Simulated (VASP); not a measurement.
# Lattice of SrIr2 across functionals and dispersion corrections

Wanted: equilibrium cells of SrIr2 at many levels, with their cost. The levels: LDA, PBEsol, r2SCAN, r2SCAN + rVV10, rev-vdW-DF2, BLYP + D3(BJ) and AM05. The start is a computed cell from the Materials Project.

Method: LDA; plane waves and PAW (Sr_sv, Ir), in the first sound run; inputs show where later runs differ, in VASP 6.6.1.

Report form: the programs' logs are mostly left out.

### Step 1. The structure

Before any relaxation, the start is as follows. Symmetry: Fd-3m, No. 227, cubic system. Conventional cell: a = 7.711 Å, b = 7.711 Å, c = 7.711 Å, α = 90.00°, β = 90.00°, γ = 90.00°. Sr has 12 Ir at 3.20 Å and 4 Sr at 3.34 Å nearest. Nearest to Ir lie 6 Ir at 2.73 Å and 6 Sr at 3.20 Å. Farther neighbours are not listed.

As a file:

```
Sr Ir
1.0
     0.00000    3.85552    3.85552
     3.85552    0.00000    3.85552
     3.85552    3.85552    0.00000
Sr Ir
2 4
Direct
  0.25000 0.25000 0.25000
  0.00000 0.00000 0.00000
  0.62500 0.12500 0.62500
  0.62500 0.62500 0.12500
  0.12500 0.62500 0.62500
  0.62500 0.62500 0.62500
```

### Step 2. Relaxation with LDA

The start need not lie at this functional's minimum. ISIF = 3 frees volume, shape and positions, and EDIFFG sets the threshold on forces and stress at which the search stops. LDA, the lowest rung, knows the local density alone.

Input file INCAR:

```
SYSTEM = SrIr2
PREC = Accurate
ENCUT = 520
EDIFF = 1E-06
NELM = 100
ISMEAR = -1
SIGMA = 0.05
LREAL = .FALSE.
ALGO = Normal
GGA = CA
NBANDS = 34
LASPH = .TRUE.
LORBIT = 11
LWAVE = .FALSE.
LCHARG = .FALSE.
KPAR = 4
IBRION = 2
NSW = 60
ISIF = 3
EDIFFG = -0.01
```

Input file POSCAR:

```
SrIr2
1.0
    0.0000000000      3.8555160189      3.8555160189
    3.8555160189      0.0000000000      3.8555160189
    3.8555160189      3.8555160189      0.0000000000
Sr Ir
2 4
Direct
    0.2500000000      0.2500000000      0.2500000000
    0.0000000000      0.0000000000      0.0000000000
    0.6250000000      0.1250000000      0.6250000000
    0.6250000000      0.6250000000      0.1250000000
    0.1250000000      0.6250000000      0.6250000000
    0.6250000000      0.6250000000      0.6250000000
```

Input file KPOINTS:

```
Automatic mesh
0
Gamma
5 5 5
0 0 0
```

Potentials, in the order of the species: Sr_sv and Ir (PBE family, release 64).

Run with:

```console
mpirun -np 4 vasp_std
```

Elapsed: 93 s, on 4 MPI ranks of Intel Xeon Platinum 8488C (Sapphire Rapids), shared host; peak memory 0.94 GiB.

The k-mesh is coarse for a metal. The PAW data sets were made with PBE, though LDA sets exist; this is a small mismatch. The run keeps the 48 symmetry operations of its start, so it cannot find a distortion of lower symmetry.

The steps of the relaxation:

```tsv
step	energy less that of the first step (eV)	largest force (eV/Å)	pressure (GPa)	volume (Å³)
1	0.0000	0.0000	-6.55	114.62
2	0.2720	0.0000	15.99	102.15
3	-0.0965	0.0000	-0.17	110.19
4	-0.0965	0.0000	-0.04	110.10
```

```tsv
conventional cell, symmetrised	before	after	change
a (Å)	7.711	7.608	-1.3 %
b (Å)	7.711	7.608	-1.3 %
c (Å)	7.711	7.608	-1.3 %
volume (Å³/atom)	19.10	18.35	-3.9 %
```

Final coordinates:

```xyz
6
Lattice="0.0000 3.8041 3.8041 3.8041 0.0000 3.8041 3.8041 3.8041 0.0000" Properties=species:S:1:pos:R:3 pbc="T T T"
Sr    1.9020    1.9020    1.9020
Sr    0.0000    0.0000    0.0000
Ir    2.8531    4.7551    2.8531
Ir    2.8531    2.8531    4.7551
Ir    4.7551    2.8531    2.8531
Ir    4.7551    4.7551    4.7551
```

This step gave:

| Property | Result |
| --- | --- |
| electrons | 56 |
| bands | 34 |
| irreducible k-points | 10 |
| symmetry operations | 48 |
| free energy (TOTEN) | -47.04 eV |
| energy at zero smearing | -47.02 eV |
| Fermi energy | 6.12 eV |
| pressure | -0.04492 GPa |
| metallic | yes |
| SCF cycles over all ionic steps | 40 |

It ends with forces that vanish by symmetry and a pressure of -0.04 GPa. The conventional cell has a = 7.608 Å.

### Step 3. Relaxation with PBEsol

This step: PBEsol; plane waves and PAW (Sr_sv, Ir) (VASP 6.6.1).

PBEsol restores the gradient expansion of exchange and is tuned for the cells of solids.

INCAR: that of step 2 with these lines changed.

```diff
@@ -9,3 +9,3 @@
 ALGO = Normal
-GGA = CA
+GGA = PS
 NBANDS = 34
```

POSCAR is that of step 2.

KPOINTS is that of step 2.

Run with:

```console
mpirun -np 4 vasp_std
```

Wall time 2.2 min (4 MPI ranks); peak memory 1.1 GiB.

The PAW data sets were made with PBE, which is usual practice but a small mismatch for other functionals.

The steps of the relaxation:

```tsv
step	energy less that of the first step (eV)	largest force (eV/Å)	pressure (GPa)	volume (Å³)
1	0.0000	0.0000	-3.78	114.62
2	0.0747	0.0000	7.80	107.31
3	-0.0328	0.0000	-0.05	111.94
```

```tsv
conventional cell, symmetrised	before	after	change
a (Å)	7.711	7.650	-0.8 %
b (Å)	7.711	7.650	-0.8 %
c (Å)	7.711	7.650	-0.8 %
volume (Å³/atom)	19.10	18.66	-2.3 %
```

Final coordinates:

```xyz
6
Lattice="0.0000 3.8252 3.8252 3.8252 0.0000 3.8252 3.8252 3.8252 0.0000" Properties=species:S:1:pos:R:3 pbc="T T T"
Sr    1.9126    1.9126    1.9126
Sr    0.0000    0.0000    0.0000
Ir    2.8689    4.7815    2.8689
Ir    2.8689    2.8689    4.7815
Ir    4.7815    2.8689    2.8689
Ir    4.7815    4.7815    4.7815
```

Numbers from this step:

| Item | Value |
| --- | --- |
| free energy (TOTEN) | -44.35 eV |
| energy at zero smearing | -44.32 eV |
| Fermi energy | 6.069 eV |
| pressure | -0.04936 GPa |
| SCF cycles over all ionic steps | 42 |

It ends at 18.66 Å³/atom, -2.3 % from the start, with -0.05 GPa left. The conventional cell has a = 7.650 Å.

### Step 4. Relaxation with r2SCAN

This step: r2SCAN; plane waves and PAW (Sr_sv, Ir) (VASP 6.6.1).

r2SCAN adds the kinetic-energy density, costs more than a GGA and is run with LASPH.

INCAR: that of step 3 with these lines changed.

```diff
@@ -9,5 +9,5 @@
 ALGO = Normal
-GGA = PS
+METAGGA = R2SCAN
+LASPH = .TRUE.
 NBANDS = 34
-LASPH = .TRUE.
 LORBIT = 11
```

POSCAR is that of step 3.

KPOINTS is that of step 3.

Run with:

```console
mpirun -np 4 vasp_std
```

Wall time 1.9 min (4 MPI ranks); peak memory 1.1 GiB; 6.3 min of CPU time.

Little changed from the start: no atom moved by 0.005 Å and no cell edge by 0.1 %.

It ends at 19.10 Å³/atom, under 0.05 % from the start, with 0.05 GPa left. The conventional cell has a = 7.711 Å.

### Step 5. Relaxation with r2SCAN + rVV10

This step: r2SCAN with rVV10; plane waves and PAW (Sr_sv, Ir) (VASP 6.6.1).

LUSE_VDW switches on a nonlocal correlation term for dispersion.

INCAR: that of step 4 with these lines changed.

```diff
@@ -10,2 +10,6 @@
 METAGGA = R2SCAN
+LUSE_VDW = .TRUE.
+IVDW_NL = 2
+BPARAM = 11.95
+CPARAM = 0.0093
 LASPH = .TRUE.
```

POSCAR is that of step 4.

KPOINTS is that of step 4.

Run with:

```console
mpirun -np 4 vasp_std
```

Wall time 13 min (4 MPI ranks); peak memory 2.2 GiB; 44 min of CPU time.

The steps of the relaxation:

```tsv
step	energy less that of the first step (eV)	largest force (eV/Å)	pressure (GPa)	volume (Å³)
1	0.0000	0.0000	-1.29	114.62
2	0.0088	0.0000	2.51	112.09
3	-0.0037	0.0000	0.00	113.72
```

```tsv
conventional cell, symmetrised	before	after	change
a (Å)	7.711	7.691	-0.3 %
b (Å)	7.711	7.691	-0.3 %
c (Å)	7.711	7.691	-0.3 %
volume (Å³/atom)	19.10	18.95	-0.8 %
```

Final coordinates:

```xyz
6
Lattice="0.0000 3.8453 3.8453 3.8453 0.0000 3.8453 3.8453 3.8453 0.0000" Properties=species:S:1:pos:R:3 pbc="T T T"
Sr    1.9227    1.9227    1.9227
Sr    0.0000    0.0000    0.0000
Ir    2.8840    4.8067    2.8840
Ir    2.8840    2.8840    4.8067
Ir    4.8067    2.8840    2.8840
Ir    4.8067    4.8067    4.8067
```

It ends at 18.95 Å³/atom, -0.8 % from the start, with 0.00 GPa left. The conventional cell has a = 7.691 Å. Against plain r2SCAN, the dispersion term moves a by -0.3 %.

### Step 6. Relaxation with rev-vdW-DF2

This step: rev-vdW-DF2; plane waves and PAW (Sr_sv, Ir) (VASP 6.6.1).

rev-vdW-DF2 revises the exchange of vdW-DF2 for solids.

INCAR: that of step 5 with these lines changed.

```diff
@@ -9,7 +9,8 @@
 ALGO = Normal
-METAGGA = R2SCAN
+GGA = MK
+AGGAC = 0
 LUSE_VDW = .TRUE.
-IVDW_NL = 2
-BPARAM = 11.95
-CPARAM = 0.0093
+PARAM1 = 0.1234
+PARAM2 = 0.711357
+ZAB_VDW = -1.8867
 LASPH = .TRUE.
```

POSCAR is that of step 5.

KPOINTS is that of step 5.

Run with:

```console
mpirun -np 4 vasp_std
```

The job ended after 9 min (4 MPI ranks; peak memory 2.5 GiB).

It ends at 19.07 Å³/atom, -0.2 % from the start, with 0.04 GPa left. The conventional cell has a = 7.707 Å.

### Step 7. Relaxation with BLYP + D3(BJ)

This step: BLYP with D3(BJ); plane waves and PAW (Sr_sv, Ir) (VASP 6.6.1).

BLYP comes from molecular chemistry and underbinds dense solids. A dispersion term adds the long-range attraction that semilocal functionals lack. D3 with Becke-Johnson damping keeps a finite attraction at short range.

Input file INCAR:

```
SYSTEM = SrIr2
PREC = Accurate
ENCUT = 520
EDIFF = 1E-06
NELM = 100
ISMEAR = -1
SIGMA = 0.05
LREAL = .FALSE.
ALGO = Normal
GGA = B5
ALDAX = 1
AGGAX = 1
AGGAC = 1
ALDAC = 0
IVDW = 12
VDW_S6 = 1
VDW_S8 = 2.6996
VDW_A1 = 0.4298
VDW_A2 = 4.2359
NBANDS = 34
LASPH = .TRUE.
LORBIT = 11
LWAVE = .FALSE.
LCHARG = .FALSE.
KPAR = 4
IBRION = 2
NSW = 60
ISIF = 3
EDIFFG = -0.01
```

POSCAR is that of step 6.

KPOINTS is that of step 6.

Run with:

```console
mpirun -np 4 vasp_std
```

Run time: 3.1 min. Hardware: 4 MPI ranks; peak memory 1.1 GiB; 10 min of CPU time.

Dispersion corrections of this kind ignore metallic screening and tend to overbind metals.

It ends at 19.06 Å³/atom, -0.2 % from the start, with -0.01 GPa left. The conventional cell has a = 7.705 Å.

### Step 8. Relaxation with AM05

This step: AM05; plane waves and PAW (Sr_sv, Ir) (VASP 6.6.1).

AM05 is built from the electron gas and the surface model, and does well on lattice constants.

INCAR: that of step 7 with these lines changed.

```diff
@@ -9,12 +9,3 @@
 ALGO = Normal
-GGA = B5
-ALDAX = 1
-AGGAX = 1
-AGGAC = 1
-ALDAC = 0
-IVDW = 12
-VDW_S6 = 1
-VDW_S8 = 2.6996
-VDW_A1 = 0.4298
-VDW_A2 = 4.2359
+GGA = AM
 NBANDS = 34
```

POSCAR is that of step 7.

KPOINTS is that of step 7.

Run with:

```console
mpirun -np 4 vasp_std
```

Wall time 2.6 min (4 MPI ranks); peak memory 1.1 GiB.

It ends at 18.59 Å³/atom, -2.7 % from the start, with -0.07 GPa left. The conventional cell has a = 7.642 Å.

### Step 9. The cells as a table

This step: relaxed cells at several levels; plane waves and PAW (VASP 6.6.1).

Derived from the runs above.

Lengths are those of the conventional cell; cost is the wall time of each run, as given at its step, times its ranks, without the set-up around it. Results by level, by row:

```tsv
level	volume (Å³/atom)	change from the start (%)	a (Å)	cost (core minutes)
LDA	18.35	-3.9	7.608	6.2
PBEsol	18.66	-2.3	7.65	8.87
r2SCAN	19.1	0	7.711	7.54
r2SCAN + rVV10	18.95	-0.8	7.691	52
rev-vdW-DF2	19.07	-0.2	7.707	36.1
BLYP + D3(BJ)	19.06	-0.2	7.705	12.2
AM05	18.59	-2.7	7.642	10.3
```

### Step 10. Outcome

```
volume, LDA            : 18.35 Å³/atom
volume, PBEsol         : 18.66 Å³/atom
volume, r2SCAN         : 19.10 Å³/atom
volume, r2SCAN + rVV10 : 18.95 Å³/atom
volume, rev-vdW-DF2    : 19.07 Å³/atom
volume, BLYP + D3(BJ)  : 19.06 Å³/atom
volume, AM05           : 18.59 Å³/atom
```

For SrIr2 the levels give volumes between 18.35 Å³/atom (LDA) and 19.10 Å³/atom (r2SCAN), a spread of 4.1 %, while the cost of the finished runs spans a factor of 8.4. The costs hold the number of ionic steps as well as the price of the functional. Adding rVV10 to r2SCAN changes the volume by -0.8 % (a by -0.3 %). Pairwise corrections of the D and TS kind ignore the screening in a metal, so they may overbind here. Within 0.02 Å all end in space group Fd-3m; the runs can't lower the symmetry of the start. The k-sampling is coarse for a metal, so the Fermi level, pressures and the shape of the cell carry errors. Spin-orbit coupling is left out. Each is a single relaxation on the plane waves of the start cell, so larger changes of volume carry a basis-set error that was not tested here. Zero-point and thermal expansion are not included.

[Lines on the potential files, build, host, timing and source positions are cut from VASP's logs without a mark.]

[Logs are printed without paths, hosts, clocks, repeated set-up lines and the standing remarks that a program may print on its own settings, such as how far it seeks lower states.]

[Hosts, paths, dates, database ids (printed as entryN), source tags and the programs' standing remarks are cut or masked in the printed files.]

[A measured line is paired with the nearest computed mode of its activity, which favours agreement.]

[In band tables of VASP the shares of atoms and orbitals are scaled to a sum of 1 inside the atoms' spheres.]
